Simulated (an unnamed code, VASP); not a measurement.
# TaN in two plane-wave programs

Wanted: the spread between two codes on one cell, functional and k mesh. Of the first pair: The cell is taken from a series of runs on this material, whose earlier steps may have relaxed, scaled, displaced or heated it; both programs get it as it stands.

Program: the unnamed code. Level of theory: plane waves, with VASP 6.6.1 beside it; LDA. Results are calculated unless marked as measured.

## (1) The structure

It takes space group P-62m (No. 189, hexagonal). Conventional cell: a = 5.148 Å, b = 5.148 Å, c = 2.876 Å, α = 90.00°, β = 90.00°, γ = 120.00°. Nearest to N lie 5 Ta at 2.03 to 2.14 Å. Nearest to Ta lie 6 N at 2.14 Å. Ta has 3 N at 2.03 Å nearest. Farther neighbours and most contacts between anions are not listed.

As a file:

```
N Ta
1.0
     5.14811    0.00000    0.00000
    -2.57405    4.45840    0.00000
     0.00000    0.00000    2.87566
N Ta
3 3
Cartesian
  2.0257 0.0000 0.0000
  1.5612 2.7041 0.0000
  4.1353 1.7543 0.0000
  0.0000 2.9723 1.4378
  2.5741 1.4861 1.4378
  0.0000 0.0000 0.0000
```

## (2) the unnamed code: relaxation of cell and atoms, LDA, pair 1

The unnamed code runs on its PAW soft_1 files.

The relaxed volume is the usual yardstick between codes: in a stiff, nearly cubic crystal its relative difference is about their pressure difference at one cell divided by the bulk modulus.

Contents of input.yaml:

```yaml
crystal:
  lattice:
    - [5.14811081, 0.0, 0.0]
    - [-2.574055405, 4.4583947429, 0.0]
    - [0.0, 0.0, 2.8756632113]
  atoms:
    - { symbol: "N", position: [0.3934833384, 0.0, 0.0] }
    - { symbol: "N", position: [0.6065166616, 0.6065166616, 0.0] }
    - { symbol: "N", position: [0.0, 0.3934833384, 0.0] }
    - { symbol: Ta, position: [0.3333333333, 0.6666666667, 0.5] }
    - { symbol: Ta, position: [0.6666666667, 0.3333333333, 0.5] }
    - { symbol: Ta, position: [0.0, 0.0, 0.0] }
kpoints:
  mp_grid: { grid: [9, 9, 12] }
hamiltonian:
  xc: lda
  pseudopotentials: { kind: paw, paw: { folder: soft_1 }, xc_functional: pbe }
scf:
  occupations: { method: methfessel_paxton, width: 0.2 }
output:
  forces: true
  stress: true
  eigenvalues: true
relax:
  adjacent_minimum: "off"
  f_tol: 0.001
  max_steps: 60
  cell: { stress_tol: 0.01 }
```

Launch:

```console
$ dft run input.yaml --threads 4 --pin off --max-ram 16384MiB --backend cpu --events-out ev --progress --plain --runs-dir out
```

Numbers of over 12 decimals in the logs are rounded to 6 here.

Log:

```text
Engine: dft, aarch64-unknown-linux-gnu
Pseudopotentials: kind: paw
Pseudopotential: N, paw, valence charge 5, recommended cutoff 420 eV (normal), soft_1/N.paw
Pseudopotential: Ta, paw, valence charge 13, recommended cutoff 420 eV (normal), soft_1/Ta.paw
Functional definition: SPW92
  exchange = slater_x
  correlation = pw_c
Crystal: 6 atoms, lattice volume = 66.003 Å³
Basis set: ecut = 420 eV, 1287 PW (Γ)
Bands: 33, of which v1, the nominal top of the filled ones, is band 27 counted from 1 (26 counted from 0)
Symmetry: 12 space group operations
Space group: P-62m (ITA 189), of the structure as read, at distance tolerance 4.0e-5 Å
k-points: 84 of 972 (time reversal used)
Non-local potential: N, projectors of the file, l = 0: 2, l = 1: 2, l = 2: 1
Non-local potential: Ta, projectors of the file, l = 0: 3, l = 1: 2, l = 2: 2, l = 3: 1
PAW form: soft (Blöchl's): semilocal exchange-correlation on the pseudo side does not see the compensation charge
PAW frozen core: N, regenerated for the run's functional, and the local potential with it (the file was generated under x = pbe(κ = 0.804, μ = 0.219515), c = pbe(β = 0.066725))
PAW frozen core: Ta, regenerated for the run's functional, and the local potential with it (the file was generated under x = pbe(κ = 0.804, μ = 0.219515), c = pbe(β = 0.066725))
PAW one-centre angular grid: N, 110 points (default); XC on 64 Gauss nodes
PAW one-centre angular grid: Ta, 590 points (default); XC on 64 Gauss nodes
Initial density: superposition of atomic densities (chi_scale 0.1, normalization cell, long waves kept (reshape's long-wave potential 0.01 eV rms))
Initial wavefunctions: pseudopotential atomic-orbital guess
Functional: x = slater, c = lda
SCF iter   1: F=—  HF=-30180.952640 eV  |F-HF|=—  |Δ(HF+E_count)|=         —  Δρ=6.81e-2  dr2=3.74e0  ethr=3.10e-3  ⟨swp⟩=4.7  Hψ=10831  notcnv=0
preconditioner: auto → Resta (q_TF=auto, 2.639 Å⁻¹)  ε∞=7.2  [insulator: Δε(μ)=0.127 eV  Ē_g=10.044 eV  σ=0.200 eV  W_gap=0.50  n_scr=26 (ndim 8)  ℏωp=25.0 eV  f_vac=0.000  D(μ)=0.20/eV (n_scr^D=0)  ε∞_Penn≈7.2]
SCF iter   2: F=—  HF=-30180.174702 eV  |F-HF|=—  |Δ(HF+E_count)|=   7.78e-1  S|Δr|=    0.00e0  Δρ=3.05e-2  dr2=2.95e-1  ethr=3.10e-3  ⟨swp⟩=2.0  Hψ=5009  notcnv=0  defer=99
preconditioner: auto → Kerker (q_TF=auto, 2.639 Å⁻¹)  [metal: Δε(μ)=0.042 eV  Ē_g=9.687 eV  σ=0.200 eV  W_gap=0.18  n_scr=26 (ndim 8)  ℏωp=25.0 eV  f_vac=0.000  D(μ)=0.47/eV (n_scr^D=0)]
SCF iter   3: F=—  HF=-30180.132674 eV  |F-HF|=—  |Δ(HF+E_count)|=   4.20e-2  S|Δr|=    0.00e0  Δρ=1.50e-2  dr2=8.05e-2  ethr=5.47e-4  ⟨swp⟩=1.0  Hψ=2673  notcnv=0  defer=99
SCF iter   4: F=—  HF=-30180.117713 eV  |F-HF|=—  |Δ(HF+E_count)|=   1.50e-2  S|Δr|=    0.00e0  Δρ=1.98e-3  dr2=2.65e-3  ethr=1.49e-4  ⟨swp⟩=2.5  Hψ=4022  notcnv=0  defer=99
SCF iter   5: F=—  HF=-30180.117171 eV  |F-HF|=—  |Δ(HF+E_count)|=   5.42e-4  S|Δr|=    0.00e0  Δρ=7.25e-4  dr2=3.44e-4  ethr=4.91e-6  ⟨swp⟩=2.1  Hψ=3738  notcnv=0  defer=95
SCF iter   6: F=—  HF=-30180.117081 eV  |F-HF|=—  |Δ(HF+E_count)|=   9.06e-5  S|Δr|=    0.00e0  Δρ=1.22e-4  dr2=1.16e-5  ethr=6.38e-7  ⟨swp⟩=2.0  Hψ=3877  notcnv=0  defer=95
SCF iter   7: F=—  HF=-30180.117085 eV  |F-HF|=—  |Δ(HF+E_count)|=   3.94e-6  S|Δr|=    0.00e0  Δρ=2.14e-5  dr2=3.01e-7  ethr=2.15e-8  ⟨swp⟩=2.0  Hψ=3988  notcnv=0  defer=94
SCF iter   8: F=-30180.117085 eV  HF=-30180.117085 eV  |F-HF|=5.88e-9  |Δ(HF+E_count)|=   5.05e-8  S|Δr|=    0.00e0  Δρ=4.10e-6  dr2=1.21e-8  ethr=1.85e-10  ⟨swp⟩=9.4  Hψ=11298  notcnv=0
SCF 1 converged in 8 iterations: F = -30180.117085 eV  dr2 = 1.21e-8
  greatest PAW one-centre occupation: 0.999 electrons in one spin orbital (limit 2), on the Ta atom at site 4 (counted from 0), in its partial waves of l = 0
relax step   1: F+E_penalty+E_count = -30180.11708454 eV  Δ(F+E_penalty+E_count) = +0.000e0 eV  max|allowed force component| = 1.543e-3 eV/Å  Δτ_max = 0.0000 Å  P = -0.008 GPa  Ω = 66.003 Å³  (8 SCF iters, dr2 threshold 1.00e-7 eV, accepted)
[...]
relax step   2: F+E_penalty+E_count = -30180.11708883 eV  Δ(F+E_penalty+E_count) = -4.290e-6 eV  max|allowed force component| = 2.893e-3 eV/Å  Δτ_max = 0.0004 Å  P = +0.000 GPa  Ω = 65.997 Å³  energy of the carried Pulay correction = +1.226e-5 eV  (4 SCF iters, dr2 threshold 1.46e-8 eV, rejected (line search))
[...]
relax step   3: F+E_penalty+E_count = -30180.11709555 eV  Δ(F+E_penalty+E_count) = -1.101e-5 eV  max|allowed force component| = 6.616e-5 eV/Å  Δτ_max = 0.0002 Å  P = -0.001 GPa  Ω = 66.000 Å³  energy of the carried Pulay correction = +6.021e-6 eV  (7 SCF iters, accepted)
[...]
relax step   4: F+E_penalty+E_count = -30180.11709948 eV  Δ(F+E_penalty+E_count) = -3.932e-6 eV  max|allowed force component| = 6.782e-5 eV/Å  Δτ_max = 0.0000 Å  P = -0.001 GPa  Ω = 66.000 Å³  stress off target by 3.27e-3 GPa  SCF on the basis re-selected at this cell (its energy is not comparable with the rows above)  (4 SCF iters)
basis re-selected at this cell: Δ(F+E_penalty+E_count) = -3.932e-6 eV, ΔP = -0.000 GPa vs the last step (what re-selecting the basis moved, of the pressure what is left beyond the Pulay correction that the steps carried, after the strain that the cell walked since its last selection, with what the two solves' SCF thresholds leave and, on support functions, any second-order correction that the steps lacked; it is no m [...]
SCF converged after 4 iterations
Stability not checked: this state was not tested for a lower state beside it, because cold or Methfessel-Paxton smearing, or corrected tetrahedra, fill the levels in a way that the test cannot read (fill_not_monotonic; see scf.lower_state_search)
Free energy (F): -30180.117099 eV
Harris-Foulkes:  -30180.117099 eV  (|F-HF|=7.28e-12)
Internal energy: -30180.120244 eV  (E = F + TS)
E sigma→0 (E₀):  -30180.117886 eV
Entropy (-TS):   0.003144 eV (0.524 meV/atom)
Fermi energy:    20.027430 eV
Step filling:    the computed levels leave a gap of 0.0959 eV = 0.5 smearing widths at the electron count; against every level under it full and every level over it empty, smearing changes F+E_penalty+E_count by +1.601 meV and its σ→0 estimate by +0.815 meV
--- Per-component energies (eV) ---
  E_band       = -206.665277
  E_kinetic    = 1575.613179
  E_local      = -1947.265969  (includes V_loc(G=0)·N_el)
  E_nonlocal   = 92.193754
  E_hartree    = 696.364277
  E_xc         = -1136.266621
  E_vxc        = -932.470295  (∫ρ·V_xc dr)
  E_paw        = -24530.896484  (= ΣΔE_a)
  E_vpaw       = -387.467276  (= ΣTr[D̂ρ^β])
  E_aug_tail   = 0.002778  (compensation charges beyond the density's cutoff)
  E_ewald      = -4930.882281
  E_core_change = 1.017123  (= ΣΔE_core)
  E_smearing   = 0.003144  (= −TS)
  E_closure    = -0.000000  (closes the sum)
  Σ components = -30180.117099   (vs F -30180.117099, Δ=0.00e0)
--- Forces (eV/Å), atoms counted from 1 ---
  atom   1  N     -0.00006782    -0.00000000    -0.00000000
  atom   2  N      0.00003391     0.00005874    -0.00000000
  atom   3  N      0.00003391    -0.00005874    -0.00000000
  atom   4  Ta     0.00000000    -0.00000000    -0.00000000
  atom   5  Ta     0.00000000     0.00000000     0.00000000
  atom   6  Ta     0.00000000     0.00000000    -0.00000000
  max |Σ_I F_I| component: 2.02e-16 eV/Å
--- Stress (GPa, compression-positive) ---
       -0.000507      -0.000000       0.000000
       -0.000000      -0.000507       0.000000
        0.000000       0.000000      -0.003274
  P = ⅓ Tr σ = -0.0014 GPa (-0.014 kbar)
--- Band table (eV; the first three rows and the last of 84) ---
  k-point 0: bands = [... 23 lower, 15.6088, 16.5795, 17.9445, 18.9580, 18.9580, 20.5114, 20.5114, 21.7892, ... 2 higher]
  k-point 1: bands = [... 23 lower, 15.2152, 16.8200, 18.3061, 18.6140, 18.6140, 20.9486, 20.9486, 21.9079, ... 2 higher]
  k-point 2: bands = [... 23 lower, 14.5776, 17.5745, 18.2072, 18.2072, 19.1465, 21.3959, 21.3959, 21.9615, ... 2 higher]
  k-point 83: bands = [... 23 lower, 15.8634, 17.2669, 17.2669, 18.2734, 22.5215, 22.5215, 22.5702, 22.6243, ... 2 higher]
--- Relaxed structure (3 steps of the walk, 2 accepted, 1 SCFs on fresh bases) ---
  F+E_penalty+E_count = -30180.11709948 eV   max|allowed force component| = 6.782e-5 eV/Å   (the final SCF, on the basis selected at the relaxed cell)
  cell:  # Å, volume = 66.0003 Å³
    - [5.147585, 0, 0]
    - [-2.573793, 4.457940, 0]
    - [0, 0, 2.876127]
  atoms:
    - { symbol: N, position: [0.393515, 0, 0] }
    - { symbol: N, position: [0.606485, 0.606485, 0] }
    - { symbol: N, position: [-5.551115123125783e-17, 0.393515, 0.0] }
    - { symbol: Ta, position: [0.333333, 0.666667, 0.500000] }
    - { symbol: Ta, position: [0.666667, 0.333333, 0.500000] }
    - { symbol: Ta, position: [0, 0, 0.0] }
```

It took 18 s on 4 threads of Arm Neoverse V2, shared host; peak memory 0.44 GiB.

## (3) VASP: relaxation of cell and atoms, LDA, pair 1

The same cell, functional (in two slightly different forms), mesh and smearing now go to VASP, with its own data sets.

Lines of VASP's logs that name or quote its potential files are left out.

Contents of INCAR:

```
SYSTEM = TaN
PREC = Accurate
ENCUT = 600
EDIFF = 1E-07
NELM = 120
ISMEAR = 1
SIGMA = 0.2
LREAL = .FALSE.
ALGO = Normal
GGA = PW92
NBANDS = 30
LASPH = .TRUE.
LORBIT = 11
LWAVE = .FALSE.
LCHARG = .FALSE.
ISIF = 3
IBRION = 2
NSW = 80
EDIFFG = -0.005
GGA_COMPAT = .FALSE.
NELMIN = 4
KPAR = 2
```

Contents of POSCAR:

```
TaN
1.0
    5.1481110000      0.0000000000      0.0000000000
   -2.5740550000      4.4583950000      0.0000000000
    0.0000000000      0.0000000000      2.8756630000
N Ta
3 3
Direct
    0.3934833573      0.0000000000      0.0000000000
    0.6065165128      0.6065166949      0.0000000000
    0.9999999357      0.3934833051      0.0000000000
    0.3333332312      0.6666665919      0.5000001739
    0.6666665746      0.3333334081      0.5000001739
    0.0000000000      0.0000000000      0.0000000000
```

Contents of KPOINTS:

```
Automatic mesh
0
Gamma
9 9 12
0 0 0
```

PAW data sets: N and Ta_pv (LDA family, release 64).

Launch:

```console
$ mpirun -np 2 vasp_std
```

Log:

```text
[banner, memory and clock lines left out]
running    2 mpi-ranks, on    1 nodes
 distrk:  each k-point on    1 cores,    2 groups
 distr:  one band on    1 cores,    1 groups

 POSCAR found type information on POSCAR N Ta
 POSCAR found :  2 types and       6 ions
|                                                                             |
|               ----> ADVICE to this user running VASP <----                  |
|                                                                             |
|     You enforced a specific xc type in the INCAR file but a different       |
|     [... a line on the potential file left out ...]
|     I HOPE YOU KNOW WHAT YOU ARE DOING!                                     |
|                                                                             |

 LDA part: xc-table for (Slater(with rela. corr.)+PW92), standard interpolation
 POSCAR, INCAR and KPOINTS ok, starting setup
 FFT: planning ... GRIDC
 FFT: planning ... GRID_SOFT
 FFT: planning ... GRID
 WAVECAR not read
 entering main loop
       N       E                     dE             d eps       ncg     rms          rms(c)
DAV:   1     0.477372742812E+03    0.47737E+03   -0.28827E+04  5040   0.188E+03
DAV:   2    -0.523015006842E+02   -0.52967E+03   -0.51033E+03  5868   0.508E+02
DAV:   3    -0.833892640266E+02   -0.31088E+02   -0.30632E+02  6088   0.114E+02
DAV:   4    -0.840490316084E+02   -0.65977E+00   -0.65511E+00  6280   0.158E+01
DAV:   5    -0.840656735625E+02   -0.16642E-01   -0.16624E-01  6246   0.196E+00    0.459E+01
DAV:   6    -0.745201717017E+02    0.95455E+01   -0.57368E+01  6050   0.410E+01    0.199E+01
DAV:   7    -0.742536118753E+02    0.26656E+00   -0.27258E+00  6090   0.913E+00    0.107E+01
DAV:   8    -0.741757910534E+02    0.77821E-01   -0.30933E-01  6180   0.367E+00    0.941E-01
DAV:   9    -0.741638283842E+02    0.11963E-01   -0.39284E-02  6524   0.152E+00    0.371E-01
DAV:  10    -0.741631808268E+02    0.64756E-03   -0.11318E-02  6114   0.530E-01    0.147E-01
DAV:  11    -0.741629027775E+02    0.27805E-03   -0.28702E-03  6306   0.322E-01    0.502E-02
DAV:  12    -0.741628682964E+02    0.34481E-04   -0.22650E-04  6140   0.866E-02    0.143E-02
DAV:  13    -0.741628689619E+02   -0.66555E-06   -0.13065E-05  6758   0.211E-02    0.398E-03
DAV:  14    -0.741628689029E+02    0.58985E-07   -0.94940E-07  5768   0.632E-03
   1 F= -.74162869E+02 E0= -.74163897E+02  d E =-.741629E+02
[...]
2 F= -.74155696E+02 E0= -.74156728E+02  d E =0.717244E-02
[...]
3 F= -.74164220E+02 E0= -.74165249E+02  d E =-.135157E-02
[...]
4 F= -.74164220E+02 E0= -.74165248E+02  d E =-.135071E-02
[...]
5 F= -.74164227E+02 E0= -.74165256E+02  d E =-.765618E-05
 trial-energy change:   -0.000008  1 .order   -0.000008   -0.000023    0.000007
 step:   0.6422(harm=  0.6554)  dis= 0.00031  next Energy=   -74.164228 (dE=-0.857E-05)
 bond charge predicted
       N       E                     dE             d eps       ncg     rms          rms(c)
DAV:   1    -0.741642292246E+02   -0.19566E-05   -0.22231E-04  5088   0.107E-01    0.129E-02
DAV:   2    -0.741642286138E+02    0.61080E-06   -0.43739E-06  6164   0.144E-02    0.671E-03
DAV:   3    -0.741642283129E+02    0.30094E-06   -0.98170E-07  6038   0.721E-03    0.812E-04
DAV:   4    -0.741642283009E+02    0.12016E-07   -0.46840E-08  2946   0.187E-03
   6 F= -.74164228E+02 E0= -.74165257E+02  d E =-.869069E-05
 curvature:  -0.33 expect dE=-0.461E-05 dE for cont linesearch -0.163E-10
 trial: gam= 0.51735 g(F)=  0.241E-05 g(S)=  0.117E-04 ort = 0.368E-07 (trialstep = 0.815E+00)
 search vector abs. value=  0.215E-04
 reached required accuracy - stopping structural energy minimisation
```

OUTCAR, selected parts (step 3):

```text
ion  position               nearest neighbor table
   1  0.393  0.000  0.000-   6 2.03   4 2.14   5 2.14   4 2.14   5 2.14
   2  0.607  0.607  0.000-   6 2.03   4 2.14   5 2.14   4 2.14   5 2.14
   3  1.000  0.393  0.000-   6 2.03   4 2.14   5 2.14   4 2.14   5 2.14
   4  0.333  0.667  0.500-   2 2.14   3 2.14   1 2.14   2 2.14   3 2.14   1 2.14   5 2.97   5 2.97
                             5 2.97   6 3.30   6 3.30   6 3.30   6 3.30   6 3.30   6 3.30
   5  0.667  0.333  0.500-   2 2.14   1 2.14   3 2.14   2 2.14   1 2.14   3 2.14   4 2.97   4 2.97
                             4 2.97   6 3.30   6 3.30   6 3.30   6 3.30   6 3.30   6 3.30
   6  0.000  0.000  0.000-   3 2.03   1 2.03   2 2.03   4 3.30   5 3.30   4 3.30   5 3.30   4 3.30
                             5 3.30   4 3.30   5 3.30   5 3.30   4 3.30   5 3.30   4 3.30

  LATTYP: Found a hexagonal cell.
 ALAT       =     5.1481110000
 C/A-ratio  =     0.5585860522

 Subroutine GETGRP returns: Found 12 space group operations
 (whereof 12 operations were pure point group operations)

The static configuration has the point symmetry D_3h.

 Found     84 irreducible k-points:

   k-points           NKPTS =     84   k-points in BZ     NKDIM =     84   number of bands    NBANDS=     30

   dimension x,y,z NGX =    42 NGY =   42 NGZ =   24
   dimension x,y,z NGXF=    84 NGYF=   84 NGZF=   48

   ENCUT  =  600.0 eV  44.10 Ry    6.64 a.u.  10.28 10.28  5.74*2*pi/ulx,y,z

   NELECT =      48.0000    total number of electrons

 k-points in reciprocal lattice and weights: Automatic mesh
   0.00000000  0.00000000  0.00000000       0.001
   0.11111111 -0.00000000  0.00000000       0.006
   0.22222222  0.00000000  0.00000000       0.006
   0.33333333  0.00000000  0.00000000       0.006
   0.44444444  0.00000000  0.00000000       0.006
   0.11111111  0.11111111  0.00000000       0.006
   0.22222222  0.11111111  0.00000000       0.012
   0.33333333  0.11111111  0.00000000       0.012
   0.44444444  0.11111111  0.00000000       0.006
[...]
0.33333333  0.22222222  0.50000000       0.012
   0.33333333  0.33333333  0.50000000       0.002

 average (electrostatic) potential at core
       1 -61.3833       2 -61.3833       3 -61.3833       4 -36.0134       5 -36.0134
       6 -35.4123

 E-fermi :   8.5827

 k-point     1 :       0.0000    0.0000    0.0000
  band No.  band energies     occupation
    ...
     21       4.1779      2.00000
     22       5.1659      2.00000
     23       6.5058      2.00000
     24       7.5152      2.00000
     25       7.5152      2.00000
     26       9.0473     -0.00492
     27       9.0473     -0.00492
     28      10.3280     -0.00000
     29      10.4910     -0.00000
     30      10.4910     -0.00000

 k-point     2 :       0.1111   -0.0000    0.0000
  band No.  band energies     occupation
    ...
     21       4.3929      2.00000
     22       5.0313      2.00000
     23       6.0495      2.00000
     24       7.4298      2.00000
     25       8.1091      2.00409
     26       9.1491     -0.00046
     27       9.2065     -0.00009
     28       9.7830     -0.00000
     29      10.5364     -0.00000
     30      11.1423     -0.00000

 k-point     3 :       0.2222    0.0000    0.0000
  band No.  band energies     occupation
    ...
     20       3.6927      2.00000
     21       4.6745      2.00000
     22       4.6857      2.00000
     23       5.4883      2.00000
     24       7.1145      2.00000
     25       8.9790     -0.01697
     26       9.4312     -0.00000
     27       9.6049     -0.00000
     28       9.6500     -0.00000
     29      10.6496     -0.00000
    ...

  Total        0.0235069      0.0235069      0.0187695      0.0000000     -0.0000000     -0.0000000
  in kB        0.5682350      0.5682351      0.4537157      0.0000001     -0.0000000     -0.0000000
  external PRESSURE =       0.5300619 kB  Pullay stress =       0.0000000 kB

  energy-cutoff  :      600.00
  volume of cell :       66.28
      direct lattice vectors                 reciprocal lattice vectors
     5.155425757  0.000000001  0.000000000     0.193970401  0.111988839  0.000000000
    -2.577712377  4.464729766  0.000000000    -0.000000000  0.223977721  0.000000000
    -0.000000000 -0.000000000  2.879510598    -0.000000000 -0.000000000  0.347281236

 POSITION                                       TOTAL-FORCE (eV/Angst)
 -----------------------------------------------------------------------------------
      2.02835      0.00000      0.00000        -0.004080     -0.000000      0.000000
      1.56354      2.70813      0.00000         0.002040      0.003533      0.000000
      4.14125      1.75660      0.00000         0.002040     -0.003533      0.000000
      0.00000      2.97649      1.43976         0.000000      0.000000      0.000000
      2.57771      1.48824      1.43976         0.000000      0.000000      0.000000
      0.00000      0.00000      0.00000         0.000000      0.000000      0.000000
 -----------------------------------------------------------------------------------
    total drift:                                0.000837      0.000043     -0.000100

  FREE ENERGIE OF THE ION-ELECTRON SYSTEM (eV)
  ---------------------------------------------------
  free  energy   TOTEN  =       -74.1642283009 eV

  energy  without entropy=      -74.1673136041  energy(sigma->0) =      -74.16525674

 reached required accuracy - stopping structural energy minimisation

 total charge
# of ion       s       p       d       tot
------------------------------------------
    1        1.225   2.556   0.000   3.781
    2        1.225   2.556   0.000   3.781
    3        1.225   2.556   0.000   3.781
    4        0.303   6.282   2.456   9.040
    5        0.303   6.282   2.456   9.040
    6        0.341   6.231   2.481   9.053
--------------------------------------------------
tot          4.621  26.462   7.392  38.476

[... 3 further parts left out ...]
```

The run keeps the 12 symmetry operations of its start, so it cannot find a distortion of lower symmetry.

[end of part 1 of 2]

[Lines on the potential files, build, host, timing and source positions are cut from VASP's logs without a mark.]

[Logs are printed without paths, hosts, clocks, repeated set-up lines and the standing remarks that a program may print on its own settings, such as how far it seeks lower states.]

[Hosts, paths, dates, database ids (printed as entryN), source tags and the programs' standing remarks are cut or masked in the printed files.]

[VASP runs that did not converge can be left out without a line of their own.]
